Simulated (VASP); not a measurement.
# TaRu (P4/mmm) in VASP: a series of runs

Runs on TaRu. Level: PBEsol. Tasks: single point, relaxation of cell and atoms.

Everything below comes from runs of VASP 6.6.1. Logs are shortened: lines on timing, memory, paths and dates and some standing lists are left out, and cuts for length are marked.

### Step 1. The cell of the first run

It takes space group P4/mmm (No. 123, tetragonal). Conventional cell: a = 3.023 Å, b = 3.023 Å, c = 3.387 Å, α = 90.00°, β = 90.00°, γ = 90.00°. Within 3.6 Å of Ta (site symmetry 4/mmm) lie 8 Ru at 2.73 Å and 6 Ta at 3.02 to 3.39 Å. Ru (site symmetry 4/mmm) has 8 Ta at 2.73 Å and 6 Ru at 3.02 to 3.39 Å within 3.6 Å.

### Step 2. Single point, PBEsol

Contents of INCAR:

```
PREC = Accurate ; ENCUT = 520
EDIFF = 1E-6 ; ISMEAR = 0
SIGMA = 0.1 ; LREAL = F
LASPH = T ; NELM = 60
ALGO = Fast ; ISIF = 2
LWAVE = F ; LCHARG = F
GGA = PS ; NBANDS = 20
```

Contents of KPOINTS:

```
Automatic mesh
0
Gamma
  14 14 12
```

Contents of POSCAR:

```
TaRu
1.0
    3.0234565656      0.0000000000      0.0000000000
    0.0000000000      3.0234565656      0.0000000000
    0.0000000000      0.0000000000      3.3872292518
Ta Ru
1 1
Direct
    0.5000000000      0.5000000000      0.5000000000
    0.0000000000      0.0000000000      0.0000000000
```

Potentials or basis: VASP PAW PBE potentials, release 64 (Ta_pv, Ru_pv).

On the command line:

```console
cat potpaw_PBE.64/Ta_pv/POTCAR potpaw_PBE.64/Ru_pv/POTCAR > POTCAR
mpirun -np 1 vasp_std > vasp.out
```

OUTCAR:

```text
PREC = Accurate
   ENCUT = 520
   EDIFF = 1E-6
   ISMEAR = 0
   LREAL = F
   LASPH = T
   NELM = 60
   ISIF = 2
   GGA = PS

 ion  position               nearest neighbor table
   1  0.500  0.500  0.500-   2 2.73   2 2.73   2 2.73   2 2.73   2 2.73   2 2.73   2 2.73   2 2.73

   2  0.000  0.000  0.000-   1 2.73   1 2.73   1 2.73   1 2.73   1 2.73   1 2.73   1 2.73   1 2.73

  LATTYP: Found a simple tetragonal cell.
 ALAT       =     3.0234565656
 C/A-ratio  =     1.1203168223

  Lattice vectors:

 A1 = (   3.0234565656,   0.0000000000,   0.0000000000)
 A2 = (   0.0000000000,   3.0234565656,   0.0000000000)
 A3 = (   0.0000000000,   0.0000000000,   3.3872292518)

Analysis of symmetry for initial positions (statically):
=====================================================================
 Subroutine PRICEL returns:
 Original cell was already a primitive cell.

 Routine SETGRP: Setting up the symmetry group for a
 simple tetragonal supercell.

 Subroutine GETGRP returns: Found 16 space group operations
 (whereof 16 operations were pure point group operations)
 out of a pool of 16 trial point group operations.

The static configuration has the point symmetry D_4h.

Analysis of symmetry for dynamics (positions and initial velocities):
=====================================================================
 Subroutine PRICEL returns:
 Original cell was already a primitive cell.

 Routine SETGRP: Setting up the symmetry group for a
 simple tetragonal supercell.

 Subroutine GETGRP returns: Found 16 space group operations
 (whereof 16 operations were pure point group operations)
 out of a pool of 16 trial point group operations.

The dynamic configuration has the point symmetry D_4h.

 Subroutine INISYM returns: Found 16 space group operations
 (whereof 16 operations are pure point group operations),
 and found     1 'primitive' translations

----------------------------------------------------------------------------------------

                                     Primitive cell

  volume of cell :      30.9636

  direct lattice vectors                    reciprocal lattice vectors
     3.023456566  0.000000000  0.000000000     0.330747268  0.000000000  0.000000000
     0.000000000  3.023456566  0.000000000     0.000000000  0.330747268  0.000000000
     0.000000000  0.000000000  3.387229252     0.000000000  0.000000000  0.295226548

  length of vectors
     3.023456566  3.023456566  3.387229252     0.330747268  0.330747268  0.295226548

  position of ions in fractional coordinates (direct lattice)
     0.500000000  0.500000000  0.500000000
     0.000000000  0.000000000  0.000000000

  ion indices of the primitive-cell ions
   primitive index   ion index
                 1           1
                 2           2

----------------------------------------------------------------------------------------

 KPOINTS: Automatic mesh

Automatic generation of k-mesh.
 Grid dimensions read from file:
 generate k-points for:   14   14   12

 Generating k-lattice:

  Cartesian coordinates                     Fractional coordinates (reciprocal lattice)
     0.023624805  0.000000000  0.000000000     0.071428571  0.000000000  0.000000000
     0.000000000  0.023624805  0.000000000     0.000000000  0.071428571  0.000000000
     0.000000000  0.000000000  0.024602212     0.000000000  0.000000000  0.083333333

  Length of vectors
     0.023624805  0.023624805  0.024602212

  Shift w.r.t. Gamma in fractional coordinates (k-lattice)
     0.000000000  0.000000000  0.000000000

 Subroutine IBZKPT returns following result:
 ===========================================

 Found    252 irreducible k-points:

 Following reciprocal coordinates:
            Coordinates               Weight
  0.000000  0.000000  0.000000      1.000000
  0.071429  0.000000  0.000000      4.000000
  0.142857  0.000000  0.000000      4.000000
  0.214286  0.000000  0.000000      4.000000
  0.285714  0.000000  0.000000      4.000000
  0.357143  0.000000  0.000000      4.000000
[... 16 lines left out ...]
  0.285714  0.214286  0.000000      8.000000
  0.357143  0.214286  0.000000      8.000000
 [... further k-points ...]
   k-points           NKPTS =    252   k-points in BZ     NKDIM =    252   number of bands    NBANDS=     20
   number of dos      NEDOS =    301   number of ions     NIONS =      2
   total plane-waves  NPLWV =  16128
   dimension x,y,z NGX =    24 NGY =   24 NGZ =   28
   dimension x,y,z NGXF=    48 NGYF=   48 NGZF=   56
   ions per type =               1   1
   NGX,Y,Z   is equivalent  to a cutoff of  13.20, 13.20, 13.74 a.u.
   NGXF,Y,Z  is equivalent  to a cutoff of  26.39, 26.39, 27.48 a.u.
 SYSTEM =  unknown system
   PREC   = accura    normal or accurate (medium, high low for compatibility)
   ISTART =      0    job   : 0-new  1-cont  2-samecut
   ICHARG =      2    charge: 1-file 2-atom 10-const
   ISPIN  =      1    spin polarized calculation?
   LNONCOLLINEAR =      F non collinear calculations
   LSORBIT =      F    spin-orbit coupling
   LASPH  =      T    aspherical Exc in radial PAW
   ENCUT  =  520.0 eV  38.22 Ry    6.18 a.u.   5.62  5.62  6.30*2*pi/ulx,y,z
   NELM   =     60;   NELMIN=  2; NELMDL= -5     # of ELM steps
   EDIFF  = 0.1E-05   stopping-criterion for ELM
   LREAL  =      F    real-space projection
   EDIFFG = 0.1E-04   stopping-criterion for IOM
   NSW    =      0    number of steps for IOM
   IBRION =     -1    ionic relax: 0-MD 1-quasi-New 2-CG
   NFREE  =      0    steps in history (QN), initial steepest desc. (CG)
   ISIF   =      2    stress and relaxation
   ISYM   =      2    0-nonsym 1-usesym 2-fastsym
   POTIM  = 0.5000    time-step for ionic-motion
   TEBEG  =    0.0;   TEEND  =   0.0 temperature during run
   PSTRESS=    0.0 pullay stress
   NELECT =      25.0000    total number of electrons
   NUPDOWN=      -1.0000    fix difference up-down
   EMIN   =  10.00;   EMAX   =-10.00  energy-range for DOS
   EFERMI =   0.00;   METHOD = LEGACY
   ISMEAR =     0;   SIGMA  =   0.10  broadening in eV -4-tet -1-fermi 0-gaus
   EFERMI_NEDOS =   21; number of points for ismear=-14 and -15
   IALGO  =     68    algorithm
   IMIX   =      4    mixing-type and parameters
     AMIX     =   0.40;   BMIX     =  1.00
     AMIX_MAG =   1.60;   BMIX_MAG =  1.00
  volume/ion in A,a.u.               =      15.48       104.48
  Fermi-wavevector in a.u.,A,eV,Ry     =   1.524418  2.880733 31.617914  2.323851
  Thomas-Fermi vector in A             =   2.632728
   LORBIT       =      0    0 simple, 1 ext, 2 COOP (PROOUT), +10 PAW based schemes
   GGA     = PS    functional components
   LHFCALC =     F    Hartree Fock is set to
   AEXX    =    0.0000 exact exchange contribution
   IVDW    =     0    specifies the selected vdW correction
   LEPSILON=     F    determine dielectric tensor
   LRPA    =     F    only Hartree local field effects (RPA)
 non-spin polarized calculation
 RMM-DIIS sequential band-by-band and
 Gauss-broadening in eV      SIGMA  =   0.10
  energy-cutoff  :      520.00
  volume of cell :       30.96
 maximum number of plane-waves:       850
 NGX is ok and might be reduce to    24
   NGX = 11   NGY = 11   NGZ = 13

 number of electron      25.0000002 magnetization

 Free energy of the ion-electron system (eV)
  ---------------------------------------------------
  ext. energy  EPLUGINS =         0.00000000
  ---------------------------------------------------
  free energy    TOTEN  =       -23.30505280 eV

  energy without entropy =      -23.29733118  energy(sigma->0) =      -23.30119199

 E-fermi :   9.4141     XC(G=0): -13.5147

 val. band max:        9.4048322181   @ k =   0.1429   0.1429   0.4167
 cond. band min:       9.4250070327   @ k =   0.5000   0.4286   0.1667
 fundamental gap:      0.0201748146
 Fermi energy:         9.4141217819

 k-point     1 :       0.0000    0.0000    0.0000
  band No.  band energies     occupation
      1     -33.4752      2.00000
      2     -33.4216      2.00000
      3     -33.4216      2.00000
      4     -25.3230      2.00000
      5     -25.1675      2.00000
      6     -25.1675      2.00000
[... 12 lines left out ...]
     19      19.0457      0.00000
     20      19.0458      0.00000

 k-point     2 :       0.0714    0.0000    0.0000
  band No.  band energies     occupation
      1     -33.4734      2.00000
      2     -33.4301      2.00000
      3     -33.4204      2.00000
      4     -25.3229      2.00000
      5     -25.1943      2.00000
      6     -25.1665      2.00000
[... 12 lines left out ...]
     19      18.6088      0.00000
     20      19.5363      0.00000

 k-point     3 :       0.1429    0.0000    0.0000
  band No.  band energies     occupation
      1     -33.4687      2.00000
      2     -33.4538      2.00000
      3     -33.4170      2.00000
      4     -25.3226      2.00000
      5     -25.2691      2.00000
      6     -25.1637      2.00000
[... 12 lines left out ...]
     19      18.3322      0.00000
     20      20.7283      0.00000

 k-point     4 :       0.2143    0.0000    0.0000
  band No.  band energies     occupation
      1     -33.4880      2.00000
      2     -33.4618      2.00000
      3     -33.4121      2.00000
      4     -25.3755      2.00000
      5     -25.3221      2.00000
      6     -25.1598      2.00000
[... 12 lines left out ...]
     19      19.9888      0.00000
     20      19.9922      0.00000

 k-point     5 :       0.2857    0.0000    0.0000
  band No.  band energies     occupation
      1     -33.5257      2.00000
      2     -33.4542      2.00000
      3     -33.4067      2.00000
      4     -25.4915      2.00000
      5     -25.3216      2.00000
      6     -25.1554      2.00000
[... 12 lines left out ...]
     19      19.9421      0.00000
     20      21.7020      0.00000
[... 353 lines left out ...]
      6     -25.2313      2.00000
[... 12 lines left out ...]
     19      19.9417      0.00000
     20      23.0450      0.00000

 k-point    22 :       0.2143    0.2143    0.0000
  band No.  band energies     occupation
      1     -33.4887      2.00000
      2     -33.4767      2.00000
      3     -33.4508      2.00000
      4     -25.3749      2.00000
      5     -25.3319      2.00000
      6     -25.3131      2.00000
[... 12 lines left out ...]
     19      19.8125      0.00000
     20      21.1971      0.00000

 k-point    23 :       0.2857    0.2143    0.0000
  band No.  band energies     occupation
      1     -33.5235      2.00000
      2     -33.4789      2.00000
      3     -33.4444      2.00000
      4     -25.4651      2.00000
      5     -25.3371      2.00000
      6     -25.3080      2.00000
[... 12 lines left out ...]
     19      20.5012      0.00000
     20      22.2079      0.00000

 k-point    24 :       0.3571    0.2143    0.0000
  band No.  band energies     occupation
      1     -33.5588      2.00000
      2     -33.4767      2.00000
      3     -33.4387      2.00000
      4     -25.5584      2.00000
      5     -25.3283      2.00000
      6     -25.3033      2.00000
[... 12 lines left out ...]
     19      19.9401      0.00000
     20      21.3127      0.00000

 [... further k-points ...]

------------------------ aborting loop because EDIFF is reached ----------------------------------------

  FORCE on cell =-STRESS in cart. coord.  units (eV):
  Direction    XX          YY          ZZ          XY          YZ          ZX
  --------------------------------------------------------------------------------------
  -------------------------------------------------------------------------------------
  Total        0.0321993      0.0321993      0.0307849      0.0000000      0.0000000     -0.0000000
  in kB        1.6661150      1.6661150      1.5929294      0.0000000      0.0000000     -0.0000000
  external PRESSURE =       1.6417198 kB  Pullay stress =       0.0000000 kB

 VOLUME and BASIS-vectors are now :
 -----------------------------------------------------------------------------
  energy-cutoff  :      520.00
  volume of cell :       30.96
      direct lattice vectors                 reciprocal lattice vectors
     3.023456566  0.000000000  0.000000000     0.330747268  0.000000000  0.000000000
     0.000000000  3.023456566  0.000000000     0.000000000  0.330747268  0.000000000
     0.000000000  0.000000000  3.387229252     0.000000000  0.000000000  0.295226548

 POSITION                                       TOTAL-FORCE (eV/Angst)
 -----------------------------------------------------------------------------------
      1.51173      1.51173      1.69361         0.000000      0.000000      0.000000
      0.00000      0.00000      0.00000         0.000000      0.000000      0.000000
 -----------------------------------------------------------------------------------
    total drift:                                0.000000      0.000000     -0.000000

  FREE ENERGIE OF THE ION-ELECTRON SYSTEM (eV)
  ---------------------------------------------------
  free  energy   TOTEN  =       -23.3050528036 eV

  energy  without entropy=      -23.2973311773  energy(sigma->0) =      -23.30119199
```

Run time: 2.6 min. Hardware: 1 thread of Intel Xeon 8259CL, shared host; peak memory 0.27 GiB.

What came out:

```yaml
Free_energy: -23.3051 eV
Pressure: 0.2 GPa
Band_gap_on_the_k_mesh: zero (an odd number of electrons rules out a gap without spin polarisation)
```

Levels at points of the mesh, in eV from the Fermi level:
| k point | band 10 | band 11 | band 12 | band 13 | band 14 | band 15 |
| --- | --- | --- | --- | --- | --- | --- |
| (0.00, 0.00, 0.00) | -2.38 | -2.38 | -1.43 | 0.42 | 1.90 | 4.50 |
| (0.50, 0.00, 0.00) | -2.63 | -2.09 | -1.97 | -1.17 | -0.73 | 0.53 |
| (0.50, 0.50, 0.00) | -4.67 | 0.37 | 1.29 | 1.51 | 1.51 | 3.18 |
| (0.00, 0.00, 0.50) | -2.60 | -1.77 | -1.77 | -0.76 | 0.04 | 0.90 |
| (0.50, 0.00, 0.50) | -3.44 | -0.88 | 0.61 | 0.67 | 0.71 | 1.06 |
| (0.50, 0.50, 0.50) | -3.30 | -2.57 | -2.57 | -0.33 | 0.40 | 3.80 |

Caveat: the PAW data sets were made with another functional, which shifts forces and pressure a little; spin-orbit coupling is left out, which moves the levels of the heavy elements.

(Part 1 of 3 ends here.)
